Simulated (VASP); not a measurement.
Wanted: the native input for a VASP 6.6.1 run.

- Task: single point
- Functional: PBEsol
- Potentials or basis: VASP PAW PBE potentials, release 64 (Gd, Cd)
- Cutoff: 520 eV
- k mesh: 5 × 5 × 5
- Occupations: fermi-dirac, width 0.05 eV
- Spin: collinear spin, ferromagnetic start
- Starting moments: [7.0, 0.0] μB
- Dipole correction: no
- Further INCAR settings: ALGO = Normal; EDIFF = 1e-06; NBANDS = 26

The structure of GdCd lies in POSCAR:

```
GdCd
1.0
    3.7134500000      0.0150800000      0.0004000000
    0.0150800000      3.7454900000     -0.0110700000
    0.0004000000     -0.0110700000      3.8039000000
Gd Cd
1 1
Direct
    0.5275600000      0.5177400000      0.5009400000
    0.0186200000      0.0100500000      0.0062300000
```

One way to write it, as run:

INCAR

```
SYSTEM = GdCd
PREC = Accurate
ENCUT = 520
EDIFF = 1E-6
ISMEAR = -1
SIGMA = 0.05
LREAL = .FALSE.
LASPH = .TRUE.
NELM = 150
ALGO = Normal
ISIF = 2
LWAVE = .FALSE.
LCHARG = .FALSE.
ISPIN = 2
MAGMOM = 7 0
LORBIT = 11
LMAXMIX = 6
GGA = PS
NBANDS = 26
```

KPOINTS

```
regular mesh
0
G
  5 5 5
  0 0 0
```

Potentials or basis: VASP PAW PBE potentials, release 64 (Gd, Cd).

The run is started by

```bash
$ cat potpaw_PBE.64/Gd/POTCAR potpaw_PBE.64/Cd/POTCAR > POTCAR
$ mpirun -np 1 vasp_std > vasp.out
```

It gave:

| Item | Value |
| --- | --- |
| Pressure | -1.7 GPa |
| Largest force | 0.127 eV/Å |
| Net moment | 7.69 μB per cell |
| Site moments | Gd +6.98; Cd +0.03 μB |
| Valence electrons inside the program's atomic spheres | Gd 15.16; Cd 10.38 |

Caveat: the PAW data sets were made with another functional, which shifts forces and pressure a little.

It took 120 s on 1 thread of AMD EPYC 9R45 96-Core Processor (Zen 5), with other jobs on the host, peak memory 0.26 GiB.
